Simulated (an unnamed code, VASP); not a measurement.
# HfO2: VASP beside the unnamed code, part 2 of 3

Wanted: the spread between two codes on one cell, functional and k mesh. The cell is taken from a series of runs on this material, whose earlier steps may have relaxed, scaled, displaced or heated it; both programs get it as it stands.

VASP 6.6.1 and the unnamed code.

So far: Starting point; the unnamed code: zone-centre phonons, PBEsol.

### 3. VASP: zone-centre phonons, PBEsol

Level of this step: PBEsol; plane waves and PAW (Hf_pv, O) (VASP).

The same cell, functional and mesh now go to VASP, with its own data sets.

Lines of VASP's logs that name or quote its potential files are left out.

INCAR

```
SYSTEM = HfO2
PREC = Accurate
ENCUT = 600
EDIFF = 1E-08
NELM = 120
ISMEAR = 0
SIGMA = 0.01
LREAL = .FALSE.
ALGO = Normal
GGA = PS
NBANDS = 56
LASPH = .TRUE.
LORBIT = 11
LWAVE = .FALSE.
LCHARG = .FALSE.
ISIF = 2
IBRION = 8
GGA_COMPAT = .FALSE.
EFERMI = MIDGAP
KPAR = 2
```

POSCAR

```
HfO2
1.0
    5.0964957238      0.0000000000     -0.0125739260
    0.0000000000      5.1776624293      0.0000000000
   -0.8678646722      0.0000000000      5.1996663659
Hf O
4 8
Direct
    0.2771488586      0.0429703072      0.2081735978
    0.7228511414      0.5429703072      0.2918264022
    0.7228511414      0.9570296928      0.7918264022
    0.2771488586      0.4570296928      0.7081735978
    0.4471557998      0.7581815319      0.4799919493
    0.5528442002      0.2581815319      0.0200080507
    0.5528442002      0.2418184681      0.5200080507
    0.4471557998      0.7418184681      0.9799919493
    0.0711882316      0.3372717682      0.3409294324
    0.9288117684      0.8372717682      0.1590705676
    0.9288117684      0.6627282318      0.6590705676
    0.0711882316      0.1627282318      0.8409294324
```

KPOINTS

```
Automatic mesh
0
Gamma
4 4 4
0 0 0
```

PAW data sets: Hf_pv and O (PBE family, release 64).

Launch:

```sh
> mpirun -np 2 vasp_std
```

Log:

```text
[banner, memory and clock lines left out]
running    2 mpi-ranks, on    1 nodes
 distrk:  each k-point on    1 cores,    2 groups
 distr:  one band on    1 cores,    1 groups

 POSCAR found type information on POSCAR HfO
 POSCAR found :  2 types and      12 ions
|                                                                             |
|               ----> ADVICE to this user running VASP <----                  |
|                                                                             |
|     You enforced a specific xc type in the INCAR file but a different       |
|     [... a line on the potential file left out ...]
|     I HOPE YOU KNOW WHAT YOU ARE DOING!                                     |
|                                                                             |

 LDA part: xc-table for (Slater+PW92), standard interpolation
 POSCAR, INCAR and KPOINTS ok, starting setup
 FFT: planning ... GRIDC
 FFT: planning ... GRID_SOFT
 FFT: planning ... GRID
 WAVECAR not read
 entering main loop
       N       E                     dE             d eps       ncg     rms          rms(c)
DAV:   1     0.600579036932E+03    0.60058E+03   -0.54532E+04  3360   0.176E+03
DAV:   2    -0.108605157962E+03   -0.70918E+03   -0.68595E+03  4192   0.431E+02
DAV:   3    -0.146428663341E+03   -0.37824E+02   -0.37656E+02  3952   0.884E+01
DAV:   4    -0.146947027100E+03   -0.51836E+00   -0.51736E+00  4208   0.112E+01
DAV:   5    -0.146954806993E+03   -0.77799E-02   -0.77774E-02  4008   0.129E+00    0.112E+02
DAV:   6    -0.127872345214E+03    0.19082E+02   -0.98725E+01  3768   0.395E+01    0.920E+01
DAV:   7    -0.127467689388E+03    0.40466E+00   -0.55115E+00  4112   0.115E+01    0.503E+01
DAV:   8    -0.127424022889E+03    0.43666E-01   -0.42306E-01  3912   0.357E+00    0.945E+00
DAV:   9    -0.127387923102E+03    0.36100E-01   -0.15617E-01  3808   0.205E+00    0.445E+00
DAV:  10    -0.127386019358E+03    0.19037E-02   -0.15038E-02  4200   0.592E-01    0.429E-01
DAV:  11    -0.127386066890E+03   -0.47533E-04   -0.16434E-03  4056   0.222E-01    0.277E-01
DAV:  12    -0.127386171313E+03   -0.10442E-03   -0.40862E-04  3888   0.972E-02    0.239E-01
DAV:  13    -0.127386151320E+03    0.19993E-04   -0.11839E-04  3992   0.471E-02    0.575E-02
DAV:  14    -0.127386152728E+03   -0.14077E-05   -0.14486E-05  4464   0.197E-02    0.403E-02
DAV:  15    -0.127386153716E+03   -0.98807E-06   -0.20238E-06  4000   0.655E-03    0.120E-02
DAV:  16    -0.127386153459E+03    0.25714E-06   -0.10293E-07  4104   0.153E-03    0.538E-03
DAV:  17    -0.127386153438E+03    0.21038E-07   -0.19886E-07  3480   0.211E-03    0.326E-03
DAV:  18    -0.127386153478E+03   -0.40236E-07   -0.41146E-08  3584   0.866E-04    0.309E-04
DAV:  19    -0.127386153484E+03   -0.59408E-08   -0.15301E-09  2400   0.190E-04
   1 F= -.12738615E+03 E0= -.12738615E+03  d E =0.000000E+00
 Linear response reoptimize wavefunctions to high precision
DAV:   1    -0.127386153482E+03    0.18399E-08   -0.21549E-10  2384   0.840E-05
DAV:   2    -0.127386153482E+03   -0.38199E-10   -0.49914E-11  2328   0.317E-05
 Linear response DOF=           9
 Linear response progress:
  Degree of freedom:   1/  9
       N       E                     dE             d eps       ncg     rms          rms(c)
RMM:   1    -0.249867070711E+00   -0.24987E+00    0.24706E+00  4816   0.622E+00
RMM:   2    -0.241144918981E+00    0.87222E-02   -0.41390E-02  6073   0.808E-01    0.979E-01
RMM:   3    -0.240294851309E+00    0.85007E-03   -0.19004E-03  7196   0.138E-01    0.590E-01
RMM:   4    -0.239369234305E+00    0.92562E-03   -0.55314E-04  7630   0.913E-02    0.180E-01
RMM:   5    -0.239154330316E+00    0.21490E-03   -0.12459E-04  8960   0.279E-02    0.392E-02
RMM:   6    -0.239183476914E+00   -0.29147E-04   -0.12439E-05  7772   0.107E-02    0.278E-02
RMM:   7    -0.239193004057E+00   -0.95271E-05   -0.13990E-05  9032   0.333E-03    0.247E-02
RMM:   8    -0.239192259528E+00    0.74453E-06   -0.57619E-06  8154   0.191E-03    0.276E-03
RMM:   9    -0.239194265063E+00   -0.20055E-05   -0.47839E-06  7543   0.119E-03    0.181E-03
RMM:  10    -0.239194415297E+00   -0.15023E-06   -0.29213E-06  8835   0.414E-04    0.515E-04
RMM:  11    -0.239194357794E+00    0.57503E-07   -0.10269E-06  8997   0.236E-04    0.818E-05
RMM:  12    -0.239194326736E+00    0.31058E-07   -0.59345E-07  9048   0.190E-04    0.857E-05
RMM:  13    -0.239194349883E+00   -0.23147E-07   -0.41439E-08  8962   0.172E-04    0.124E-05
RMM:  14    -0.239194330967E+00    0.18915E-07   -0.22264E-07  9242   0.162E-04    0.186E-05
RMM:  15    -0.239194355831E+00   -0.24864E-07   -0.16314E-07  9118   0.158E-04    0.296E-06
RMM:  16    -0.239194336447E+00    0.19384E-07   -0.28218E-07  9204   0.157E-04    0.258E-06
RMM:  17    -0.239194356450E+00   -0.20003E-07   -0.12471E-07  8892   0.156E-04    0.192E-06
[...]
RMM:  12    -0.370878346805E+00    0.87851E-07    0.12426E-08  7678   0.157E-04    0.621E-05
RMM:  13    -0.370878417520E+00   -0.70715E-07   -0.91486E-08  8162   0.148E-04    0.278E-05
RMM:  14    -0.370878374247E+00    0.43272E-07    0.11555E-08  8087   0.145E-04    0.128E-05
RMM:  15    -0.370878380095E+00   -0.58477E-08   -0.56922E-08  8229   0.144E-04    0.161E-06
 first order change of Fermi-energy   0.17595E+00
 force on displaced ion       5 direction 1 : -10.683   1.404  -0.367
 Linear response progress:
[...]
RMM:   6    -0.372525756387E+00    0.49715E-04   -0.65903E-06  7295   0.714E-03    0.122E-02
RMM:   7    -0.372532936903E+00   -0.71805E-05    0.19172E-07  7333   0.200E-03    0.929E-03
RMM:   8    -0.372506648765E+00    0.26288E-04    0.13464E-08  6974   0.203E-03    0.182E-03
RMM:   9    -0.372508905537E+00   -0.22568E-05   -0.37545E-08  7012   0.492E-04    0.961E-04
RMM:  10    -0.372512699185E+00   -0.37936E-05    0.58714E-10  7244   0.366E-04    0.180E-04
RMM:  11    -0.372512114836E+00    0.58435E-06    0.98453E-09  7224   0.235E-04    0.214E-04
RMM:  12    -0.372511987697E+00    0.12714E-06   -0.47680E-08  7590   0.166E-04    0.399E-05
RMM:  13    -0.372512025505E+00   -0.37808E-07   -0.71361E-08  8071   0.152E-04    0.264E-05
RMM:  14    -0.372512058055E+00   -0.32550E-07    0.14854E-08  8037   0.149E-04    0.643E-06
RMM:  15    -0.372512058438E+00   -0.38355E-09   -0.53545E-08  7843   0.147E-04    0.174E-06
 first order change of Fermi-energy   0.10413E+00
 force on displaced ion       5 direction 3 :  -0.364   1.857 -13.431
 Linear response progress:
  Degree of freedom:   7/  9
       N       E                     dE             d eps       ncg     rms          rms(c)
RMM:   1    -0.381407757786E+00   -0.38141E+00    0.25551E-01  9175   0.228E+00
RMM:   2    -0.370445762992E+00    0.10962E-01   -0.16379E-02  6577   0.410E-01    0.124E+00
RMM:   3    -0.371583927453E+00   -0.11382E-02   -0.22024E-03  7009   0.147E-01    0.647E-01
RMM:   4    -0.373315516571E+00   -0.17316E-02   -0.10005E-03  6737   0.107E-01    0.995E-02
RMM:   5    -0.373382151988E+00   -0.66635E-04   -0.77445E-05  7040   0.266E-02    0.240E-02
RMM:   6    -0.373317979202E+00    0.64173E-04   -0.75028E-06  7277   0.748E-03    0.116E-02
RMM:   7    -0.373311307472E+00    0.66717E-05   -0.40259E-07  7248   0.219E-03    0.824E-03
RMM:   8    -0.373275685072E+00    0.35622E-04   -0.21298E-07  6871   0.221E-03    0.965E-04
RMM:   9    -0.373283812945E+00   -0.81279E-05   -0.13663E-07  6897   0.590E-04    0.981E-04
RMM:  10    -0.373286322933E+00   -0.25100E-05   -0.16737E-07  7351   0.322E-04    0.213E-04
RMM:  11    -0.373285802474E+00    0.52046E-06   -0.31036E-08  7534   0.226E-04    0.190E-04
RMM:  12    -0.373285730206E+00    0.72268E-07   -0.41380E-08  7764   0.183E-04    0.311E-05
RMM:  13    -0.373285760883E+00   -0.30677E-07    0.14387E-08  8096   0.172E-04    0.392E-05
RMM:  14    -0.373285761357E+00   -0.47424E-09   -0.12056E-07  8223   0.169E-04    0.919E-06
RMM:  15    -0.373285753411E+00    0.79461E-08   -0.13977E-08  7965   0.167E-04    0.167E-06
 first order change of Fermi-energy  -0.15513E+00
 force on displaced ion       9 direction 1 : -16.468   8.355  -1.128
 Linear response progress:
  Degree of freedom:   8/  9
       N       E                     dE             d eps       ncg     rms          rms(c)
RMM:   1    -0.378006617299E+00   -0.37801E+00    0.25712E-01  9091   0.223E+00
RMM:   2    -0.369865966326E+00    0.81407E-02   -0.13294E-02  6481   0.393E-01    0.110E+00
RMM:   3    -0.370940611368E+00   -0.10746E-02   -0.18470E-03  6960   0.135E-01    0.578E-01
RMM:   4    -0.372613316111E+00   -0.16727E-02   -0.92432E-04  6715   0.103E-01    0.893E-02
RMM:   5    -0.372662823429E+00   -0.49507E-04   -0.67025E-05  7088   0.254E-02    0.226E-02
RMM:   6    -0.372594824033E+00    0.67999E-04   -0.58496E-06  7266   0.729E-03    0.102E-02
RMM:   7    -0.372590145697E+00    0.46783E-05   -0.98667E-07  7271   0.225E-03    0.686E-03
RMM:   8    -0.372555865748E+00    0.34280E-04   -0.53904E-07  6825   0.206E-03    0.107E-03
RMM:   9    -0.372563606170E+00   -0.77404E-05   -0.62009E-08  6890   0.542E-04    0.902E-04
RMM:  10    -0.372566168551E+00   -0.25624E-05   -0.52583E-08  7306   0.295E-04    0.208E-04
RMM:  11    -0.372565535712E+00    0.63284E-06    0.66594E-08  7501   0.206E-04    0.187E-04
RMM:  12    -0.372565484986E+00    0.50726E-07    0.58641E-08  7724   0.165E-04    0.443E-05
RMM:  13    -0.372565616242E+00   -0.13126E-06    0.41222E-08  7870   0.153E-04    0.300E-05
RMM:  14    -0.372565613374E+00    0.28685E-08   -0.73947E-08  8113   0.149E-04    0.859E-06
 first order change of Fermi-energy  -0.97468E-01
 force on displaced ion       9 direction 2 :   8.354 -13.744  -3.906
 Linear response progress:
  Degree of freedom:   9/  9
       N       E                     dE             d eps       ncg     rms          rms(c)
RMM:   1    -0.374866277689E+00   -0.37487E+00    0.27221E-01  9063   0.218E+00
RMM:   2    -0.369160396479E+00    0.57059E-02   -0.12422E-02  6401   0.373E-01    0.900E-01
RMM:   3    -0.370349951349E+00   -0.11896E-02   -0.17182E-03  6993   0.129E-01    0.479E-01
RMM:   4    -0.371979287627E+00   -0.16293E-02   -0.77931E-04  6606   0.982E-02    0.739E-02
RMM:   5    -0.372052394187E+00   -0.73107E-04   -0.78113E-05  7209   0.237E-02    0.314E-02
RMM:   6    -0.371933184690E+00    0.11921E-03   -0.17160E-05  7167   0.114E-02    0.117E-02
RMM:   7    -0.371958488891E+00   -0.25304E-04    0.37893E-07  7223   0.316E-03    0.625E-03
RMM:   8    -0.371935432692E+00    0.23056E-04    0.27509E-07  7240   0.187E-03    0.126E-03
RMM:   9    -0.371939649427E+00   -0.42167E-05   -0.10466E-07  6936   0.513E-04    0.109E-03
RMM:  10    -0.371942241768E+00   -0.25923E-05   -0.15323E-07  7383   0.381E-04    0.455E-04
RMM:  11    -0.371942087801E+00    0.15397E-06   -0.11651E-07  7509   0.230E-04    0.711E-05
RMM:  12    -0.371942249696E+00   -0.16190E-06   -0.13263E-07  7874   0.160E-04    0.270E-05
RMM:  13    -0.371942286206E+00   -0.36510E-07   -0.15561E-07  8010   0.146E-04    0.233E-05
RMM:  14    -0.371942268108E+00    0.18098E-07   -0.10480E-07  8199   0.145E-04    0.845E-06
RMM:  15    -0.371942270032E+00   -0.19238E-08   -0.12776E-07  7916   0.143E-04    0.118E-06
RMM:  16    -0.371942269996E+00    0.35482E-10   -0.10885E-07  7637   0.142E-04    0.134E-06
RMM:  17    -0.371942269128E+00    0.86838E-09   -0.10934E-07  7339   0.142E-04    0.408E-07
RMM:  18    -0.371942268975E+00    0.15300E-09   -0.10084E-07  7327   0.142E-04    0.179E-07
RMM:  19    -0.371942268903E+00    0.71857E-10   -0.11740E-07  7387   0.142E-04    0.180E-07
RMM:  20    -0.371942268848E+00    0.54934E-10   -0.10199E-07  7425   0.142E-04    0.156E-07
RMM:  21    -0.371942268940E+00   -0.92011E-10   -0.10600E-07  7473   0.142E-04    0.121E-07
RMM:  22    -0.371942268665E+00    0.27484E-09   -0.93509E-08  7554   0.142E-04    0.141E-07
 first order change of Fermi-energy  -0.62708E-01
 force on displaced ion       9 direction 3 :  -1.131  -3.907 -11.701
 Linear response finished
```

[end of part 2 of 3]

[Lines on the potential files, build, host, timing and source positions are cut from VASP's logs without a mark.]

[Logs are printed without paths, hosts, clocks, repeated set-up lines and the standing remarks that a program may print on its own settings, such as how far it seeks lower states.]

[Hosts, paths, dates, database ids (printed as entryN), source tags and the programs' standing remarks are cut or masked in the printed files.]

[VASP runs that did not converge can be left out without a line of their own.]
